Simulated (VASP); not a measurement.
# MnIr (P4/mmm) in VASP: notebook

Runs on MnIr. Level: r2SCAN+U. Tasks: single point.

Program: VASP 6.6.1. These are calculated values, not measurements. Logs are shortened: lines on timing, memory, paths and dates and some standing lists are left out, and cuts for length are marked.

### 1 The cell of the first run

Symmetry: P4/mmm, No. 123, tetragonal system. The conventional cell has a = 2.751 Å, b = 2.751 Å, c = 3.676 Å, α = 90.00°, β = 90.00°, γ = 90.00°. Within 3.5 Å of Mn (site symmetry 4/mmm) lie 8 Ir at 2.68 Å and 4 Mn at 2.75 Å. Within 3.5 Å of Ir (site symmetry 4/mmm) lie 8 Mn at 2.68 Å and 4 Ir at 2.75 Å.

### 2 Single point, r2SCAN+U, collinear spin, antiferromagnetic start

POSCAR reads:

```
MnIr
1.0
    3.8900640000      0.0000000000      0.0000000000
    0.0000000000      3.8900640000      0.0000000000
    0.0000000000      0.0000000000      3.6761360000
Mn Ir
2 2
Direct
    0.0000000000      0.5000000000      0.5000000000
    0.5000000000      0.0000000000      0.5000000000
    0.0000000000      0.0000000000      0.0000000000
    0.5000000000      0.5000000000      0.0000000000
```

INCAR.step1 reads:

```
PREC = Accurate ; ENCUT = 520
ISMEAR = -1 ; SIGMA = 0.0105
LREAL = F ; LASPH = T
NELM = 150 ; ISPIN = 2
MAGMOM = -4.5 4.5 0 0 ; LMAXMIX = 4
LDAU = T ; LDAUTYPE = 1
LDAUL = 2 -1 ; LDAUU = 7.79 0
LDAUJ = 0.51 0 ; NBANDS = 34
GGA = PE ; ALGO = Normal
EDIFF = 1E-4 ; LWAVE = T
LCHARG = F
```

INCAR.step2 reads:

```
PREC = Accurate ; ENCUT = 520
EDIFF = 1E-6 ; ISMEAR = -1
SIGMA = 0.0105 ; LREAL = F
LASPH = T ; NELM = 150
ALGO = Normal ; ISIF = 2
LWAVE = F ; LCHARG = T
ISPIN = 2 ; MAGMOM = -4.5 4.5 0 0
LORBIT = 11 ; LMAXMIX = 4
LDAU = T ; LDAUTYPE = 1
LDAUL = 2 -1 ; LDAUU = 7.79 0
LDAUJ = 0.51 0 ; LDAUPRINT = 1
METAGGA = R2SCAN ; LMIXTAU = T
LELF = T ; LVHAR = T
NBANDS = 34 ; ISTART = 1
```

KPOINTS reads:

```
regular mesh
0
Gamma
  5 5 5
```

Potentials or basis: VASP PAW PBE potentials, release 64 (Mn_pv, Ir).

Command:

```sh
> cat potpaw_PBE.64/Mn_pv/POTCAR potpaw_PBE.64/Ir/POTCAR > POTCAR
> cp INCAR.step1 INCAR
> mpirun -np 1 vasp_std > vasp.out
> cp INCAR.step2 INCAR
> mpirun -np 1 vasp_std > vasp.out
```

OUTCAR:

```text
PREC = Accurate
   ENCUT = 520
   EDIFF = 1E-6
   ISMEAR = -1
   LREAL = F
   LASPH = T
   NELM = 150
   ISIF = 2
   ISPIN = 2
   LORBIT = 11
   METAGGA = R2SCAN
   ISTART = 1

 ion  position               nearest neighbor table
   1  0.000  0.500  0.500-   3 2.68   4 2.68   3 2.68   4 2.68   3 2.68   3 2.68   4 2.68   4 2.68
                             2 2.75   2 2.75   2 2.75   2 2.75
   2  0.500  0.000  0.500-   3 2.68   4 2.68   3 2.68   4 2.68   4 2.68   4 2.68   3 2.68   3 2.68
                             1 2.75   1 2.75   1 2.75   1 2.75
   3  0.000  0.000  0.000-   1 2.68   2 2.68   1 2.68   2 2.68   1 2.68   1 2.68   2 2.68   2 2.68
                             4 2.75   4 2.75   4 2.75   4 2.75
   4  0.500  0.500  0.000-   1 2.68   2 2.68   1 2.68   2 2.68   2 2.68   2 2.68   1 2.68   1 2.68
                             3 2.75   3 2.75   3 2.75   3 2.75
[... 7 lines left out ...]
 A1 = (   3.8900640000,   0.0000000000,   0.0000000000)
 A2 = (   0.0000000000,   3.8900640000,   0.0000000000)
 A3 = (   0.0000000000,   0.0000000000,   3.6761360000)

Analysis of symmetry for initial positions (statically):
=====================================================================
 Subroutine PRICEL returns following result:

  LATTYP: Found a simple tetragonal cell.
 ALAT       =     2.7506906336
 C/A-ratio  =     1.3364410941
[... 12 lines left out ...]
 Subroutine GETGRP returns: Found 16 space group operations
 (whereof 16 operations were pure point group operations)
 out of a pool of 16 trial point group operations.

The static configuration has the point symmetry D_4h.

Analysis of symmetry for dynamics (positions and initial velocities):
=====================================================================
 Subroutine PRICEL returns following result:

  LATTYP: Found a simple tetragonal cell.
 ALAT       =     2.7506906336
 C/A-ratio  =     1.3364410941
[... 12 lines left out ...]
 Subroutine GETGRP returns: Found 16 space group operations
 (whereof 16 operations were pure point group operations)
 out of a pool of 16 trial point group operations.

The dynamic configuration has the point symmetry D_4h.

Analysis of structural, dynamic, and magnetic symmetry:
=====================================================================
 Subroutine PRICEL returns following result:

  LATTYP: Found a simple tetragonal cell.
 ALAT       =     2.7506906336
 C/A-ratio  =     1.3364410941
[... 12 lines left out ...]
 Subroutine GETGRP returns: Found 16 space group operations
 (whereof 16 operations were pure point group operations)
 out of a pool of 16 trial point group operations.

The overall configuration has the point symmetry D_4h.

 Subroutine INISYM returns: Found 16 space group operations
 (whereof 16 operations are pure point group operations),
 and found     2 'primitive' translations

----------------------------------------------------------------------------------------

                                     Primitive cell

  volume of cell :      27.8147

  direct lattice vectors                    reciprocal lattice vectors
     1.945032000 -1.945032000  0.000000000     0.257065179 -0.257065179  0.000000000
     1.945032000  1.945032000  0.000000000     0.257065179  0.257065179  0.000000000
     0.000000000  0.000000000  3.676136000     0.000000000  0.000000000  0.272024756

  length of vectors
     2.750690634  2.750690634  3.676136000     0.363545063  0.363545063  0.272024756

  position of ions in fractional coordinates (direct lattice)
     0.500000000  0.500000000  0.500000000
     0.000000000  0.000000000  0.000000000

[... 138 lines left out ...]
  o =  0.0633  v =  0.0000  0.5201 -0.0000  0.8541  0.0000  0.0000  0.0000  0.0000  0.0000  0.0000      0.0000  0.0000  0.0000  0.0000  0.0000  0.0000  0.0000  0.0000  0.0000  0.0000
  o =  0.0633  v =  0.0000  0.8541 -0.0000 -0.5201  0.0000  0.0000  0.0000  0.0000  0.0000  0.0000      0.0000  0.0000  0.0000  0.0000  0.0000  0.0000  0.0000  0.0000  0.0000  0.0000
  o =  0.9256  v =  0.0000  0.0000  0.0000  0.0000  0.0000  0.0000  0.8700 -0.0000  0.4931 -0.0000      0.0000  0.0000  0.0000  0.0000  0.0000  0.0000  0.0000  0.0000  0.0000  0.0000
  o =  0.9256  v =  0.0000  0.0000  0.0000  0.0000  0.0000  0.0000  0.4931 -0.0000 -0.8700 -0.0000      0.0000  0.0000  0.0000  0.0000  0.0000  0.0000  0.0000  0.0000  0.0000  0.0000
  o =  0.9304  v =  0.0000  0.0000  0.0000  0.0000  0.0000  0.0000  0.0000  0.0000  0.0000  1.0000      0.0000  0.0000  0.0000  0.0000  0.0000  0.0000  0.0000  0.0000  0.0000  0.0000
  o =  0.9409  v =  0.0000  0.0000  0.0000  0.0000  0.0000  1.0000  0.0000  0.0000  0.0000  0.0000      0.0000  0.0000  0.0000  0.0000  0.0000  0.0000  0.0000  0.0000  0.0000  0.0000
  o =  0.9504  v =  0.0000  0.0000  0.0000  0.0000  0.0000  0.0000  0.0000  1.0000  0.0000 -0.0000      0.0000  0.0000  0.0000  0.0000  0.0000  0.0000  0.0000  0.0000  0.0000  0.0000

atom =   2  type =  1  l = 2

 onsite density matrix

spin component  1

  0.9409  0.0000  0.0000 -0.0000  0.0000
  0.0000  0.9256 -0.0000  0.0000 -0.0000
  0.0000 -0.0000  0.9504 -0.0000 -0.0000
 -0.0000  0.0000 -0.0000  0.9256 -0.0000
  0.0000 -0.0000 -0.0000 -0.0000  0.9304

spin component  2

  0.0382  0.0000 -0.0000  0.0000 -0.0000
  0.0000  0.0633  0.0000  0.0000 -0.0000
 -0.0000  0.0000  0.0351  0.0000  0.0000
  0.0000  0.0000  0.0000  0.0633 -0.0000
 -0.0000 -0.0000  0.0000 -0.0000  0.0496

 occupancies and eigenvectors

  o =  0.0351  v =  0.0000  0.0000  0.0000  0.0000  0.0000  0.0000 -0.0000 -1.0000  0.0000  0.0000      0.0000  0.0000  0.0000  0.0000  0.0000  0.0000  0.0000  0.0000  0.0000  0.0000
  o =  0.0382  v =  0.0000  0.0000  0.0000  0.0000  0.0000  1.0000  0.0000  0.0000  0.0000  0.0000      0.0000  0.0000  0.0000  0.0000  0.0000  0.0000  0.0000  0.0000  0.0000  0.0000
  o =  0.0496  v =  0.0000  0.0000  0.0000  0.0000  0.0000  0.0000  0.0000  0.0000  0.0000  1.0000      0.0000  0.0000  0.0000  0.0000  0.0000  0.0000  0.0000  0.0000  0.0000  0.0000
  o =  0.0633  v =  0.0000  0.0000  0.0000  0.0000  0.0000  0.0000 -1.0000 -0.0000  0.0070 -0.0000      0.0000  0.0000  0.0000  0.0000  0.0000  0.0000  0.0000  0.0000  0.0000  0.0000
  o =  0.0633  v =  0.0000  0.0000  0.0000  0.0000  0.0000  0.0000 -0.0070 -0.0000 -1.0000  0.0000      0.0000  0.0000  0.0000  0.0000  0.0000  0.0000  0.0000  0.0000  0.0000  0.0000
  o =  0.9256  v =  0.0000  0.1211  0.0000 -0.9926  0.0000  0.0000  0.0000  0.0000  0.0000  0.0000      0.0000  0.0000  0.0000  0.0000  0.0000  0.0000  0.0000  0.0000  0.0000  0.0000
  o =  0.9256  v =  0.0000 -0.9926 -0.0000 -0.1211  0.0000  0.0000  0.0000  0.0000  0.0000  0.0000      0.0000  0.0000  0.0000  0.0000  0.0000  0.0000  0.0000  0.0000  0.0000  0.0000
  o =  0.9304  v =  0.0000 -0.0000 -0.0000 -0.0000 -1.0000  0.0000  0.0000  0.0000  0.0000  0.0000      0.0000  0.0000  0.0000  0.0000  0.0000  0.0000  0.0000  0.0000  0.0000  0.0000
  o =  0.9409  v =  1.0000  0.0000  0.0000  0.0000  0.0000  0.0000  0.0000  0.0000  0.0000  0.0000      0.0000  0.0000  0.0000  0.0000  0.0000  0.0000  0.0000  0.0000  0.0000  0.0000
  o =  0.9504  v =  0.0000 -0.0000  1.0000  0.0000 -0.0000  0.0000  0.0000  0.0000  0.0000  0.0000      0.0000  0.0000  0.0000  0.0000  0.0000  0.0000  0.0000  0.0000  0.0000  0.0000

 number of electron      43.9999939 magnetization       0.0000000

 Free energy of the ion-electron system (eV)
  ---------------------------------------------------
  ext. energy  EPLUGINS =         0.00000000
  ---------------------------------------------------
  free energy    TOTEN  =      -130.11988546 eV

  energy without entropy =     -130.11807708  energy(sigma->0) =     -130.11898127

 E-fermi :   9.1256     XC(G=0): -14.3506

 val. band max:        9.1145463219   @ k =   0.4000   0.2000   0.2000
 cond. band min:       9.1642632704   @ k =   0.4000   0.4000   0.4000
 fundamental gap:      0.0497169485
 Fermi energy:         9.1256184706

 spin component 1

 k-point     1 :       0.0000    0.0000    0.0000
  band No.  band energies     occupation
      1     -43.6244      1.00000
      2     -43.6244      1.00000
      3     -43.5465      1.00000
      4     -37.4187      1.00000
      5     -37.4187      1.00000
      6     -37.3320      1.00000
[... 655 lines left out ...]
     33      18.6684      0.00000
     34      19.5662      0.00000
 Fermi energy:         9.1256184706

 spin component 2

 k-point     1 :       0.0000    0.0000    0.0000
  band No.  band energies     occupation
      1     -43.6244      1.00000
      2     -43.6244      1.00000
      3     -43.5465      1.00000
      4     -37.4187      1.00000
      5     -37.4187      1.00000
      6     -37.3320      1.00000
[... 655 lines left out ...]
     33      18.6684      0.00000
     34      19.5662      0.00000

------------------------ aborting loop because EDIFF is reached ----------------------------------------

  FORCE on cell =-STRESS in cart. coord.  units (eV):
  Direction    XX          YY          ZZ          XY          YZ          ZX
  --------------------------------------------------------------------------------------
  -------------------------------------------------------------------------------------
  Total        8.2065990      8.2065990      9.1182736      0.0000000      0.0000000      0.0000000
  in kB      236.3571424    236.3571424    262.6141608      0.0000000      0.0000000      0.0000000
  external PRESSURE =     245.1094819 kB  Pullay stress =       0.0000000 kB

 VOLUME and BASIS-vectors are now :
 -----------------------------------------------------------------------------
  energy-cutoff  :      520.00
  volume of cell :       55.63
      direct lattice vectors                 reciprocal lattice vectors
     3.890064000  0.000000000  0.000000000     0.257065179  0.000000000  0.000000000
     0.000000000  3.890064000  0.000000000     0.000000000  0.257065179  0.000000000
     0.000000000  0.000000000  3.676136000     0.000000000  0.000000000  0.272024756

 POSITION                                       TOTAL-FORCE (eV/Angst)
 -----------------------------------------------------------------------------------
      0.00000      1.94503      1.83807        -0.000000      0.000000     -0.000000
      1.94503      0.00000      1.83807         0.000000     -0.000000      0.000000
      0.00000      0.00000      0.00000        -0.000000     -0.000000      0.000000
      1.94503      1.94503      0.00000         0.000000      0.000000      0.000000
 -----------------------------------------------------------------------------------
    total drift:                                0.000000      0.000000     -0.000000

  FREE ENERGIE OF THE ION-ELECTRON SYSTEM (eV)
  ---------------------------------------------------
  free  energy   TOTEN  =      -130.1198854640 eV

  energy  without entropy=     -130.1180770815  energy(sigma->0) =     -130.11898127

 total charge

# of ion       s       p       d       tot
------------------------------------------
    1        0.375   6.324   4.901  11.600
    2        0.375   6.324   4.901  11.600
    3        0.724   0.580   7.223   8.527
    4        0.724   0.580   7.223   8.527
--------------------------------------------------
tot          2.198  13.808  24.248  40.255

 magnetization (x)

# of ion       s       p       d       tot
------------------------------------------
    1       -0.050  -0.079  -4.414  -4.543
    2        0.050   0.079   4.414   4.543
    3        0.000   0.000   0.000   0.000
    4        0.000   0.000   0.000   0.000
--------------------------------------------------
tot          0.000   0.000   0.000   0.000
```

Run time: 3.1 min. Hardware: 1 thread of Intel Xeon Platinum 8488C (Sapphire Rapids), shared host; peak memory 0.22 GiB.

What came out:

```yaml
Free_energy: -130.1199 eV
Pressure: 24.5 GPa
Band_gap_on_the_k_mesh: zero (filled and empty bands overlap)
Net_moment: 0.00 μB per cell
Site_moments: Mn -4.54, +4.54; Ir +0.00 μB
Valence_electrons_inside_the_program's_atomic_spheres: Mn 11.60; Ir 8.53
```

Eigenvalues of the final occupation matrices:
```csv
site,spin,trace,eigenvalues
site 1 d,1,0.25,0.04 0.04 0.05 0.06 0.06
site 1 d,2,4.67,0.93 0.93 0.93 0.94 0.95
site 2 d,1,4.67,0.93 0.93 0.93 0.94 0.95
site 2 d,2,0.25,0.04 0.04 0.05 0.06 0.06
```

Caveat: the cell stands under pressure; the PAW data sets were made with another functional, which shifts forces and pressure a little; spin-orbit coupling is left out, which moves the levels of the heavy elements; the U is typed as a test and isn't derived for this compound. The state reached can hang on the start; a lower one may exist.

[end of part 1 of 2]
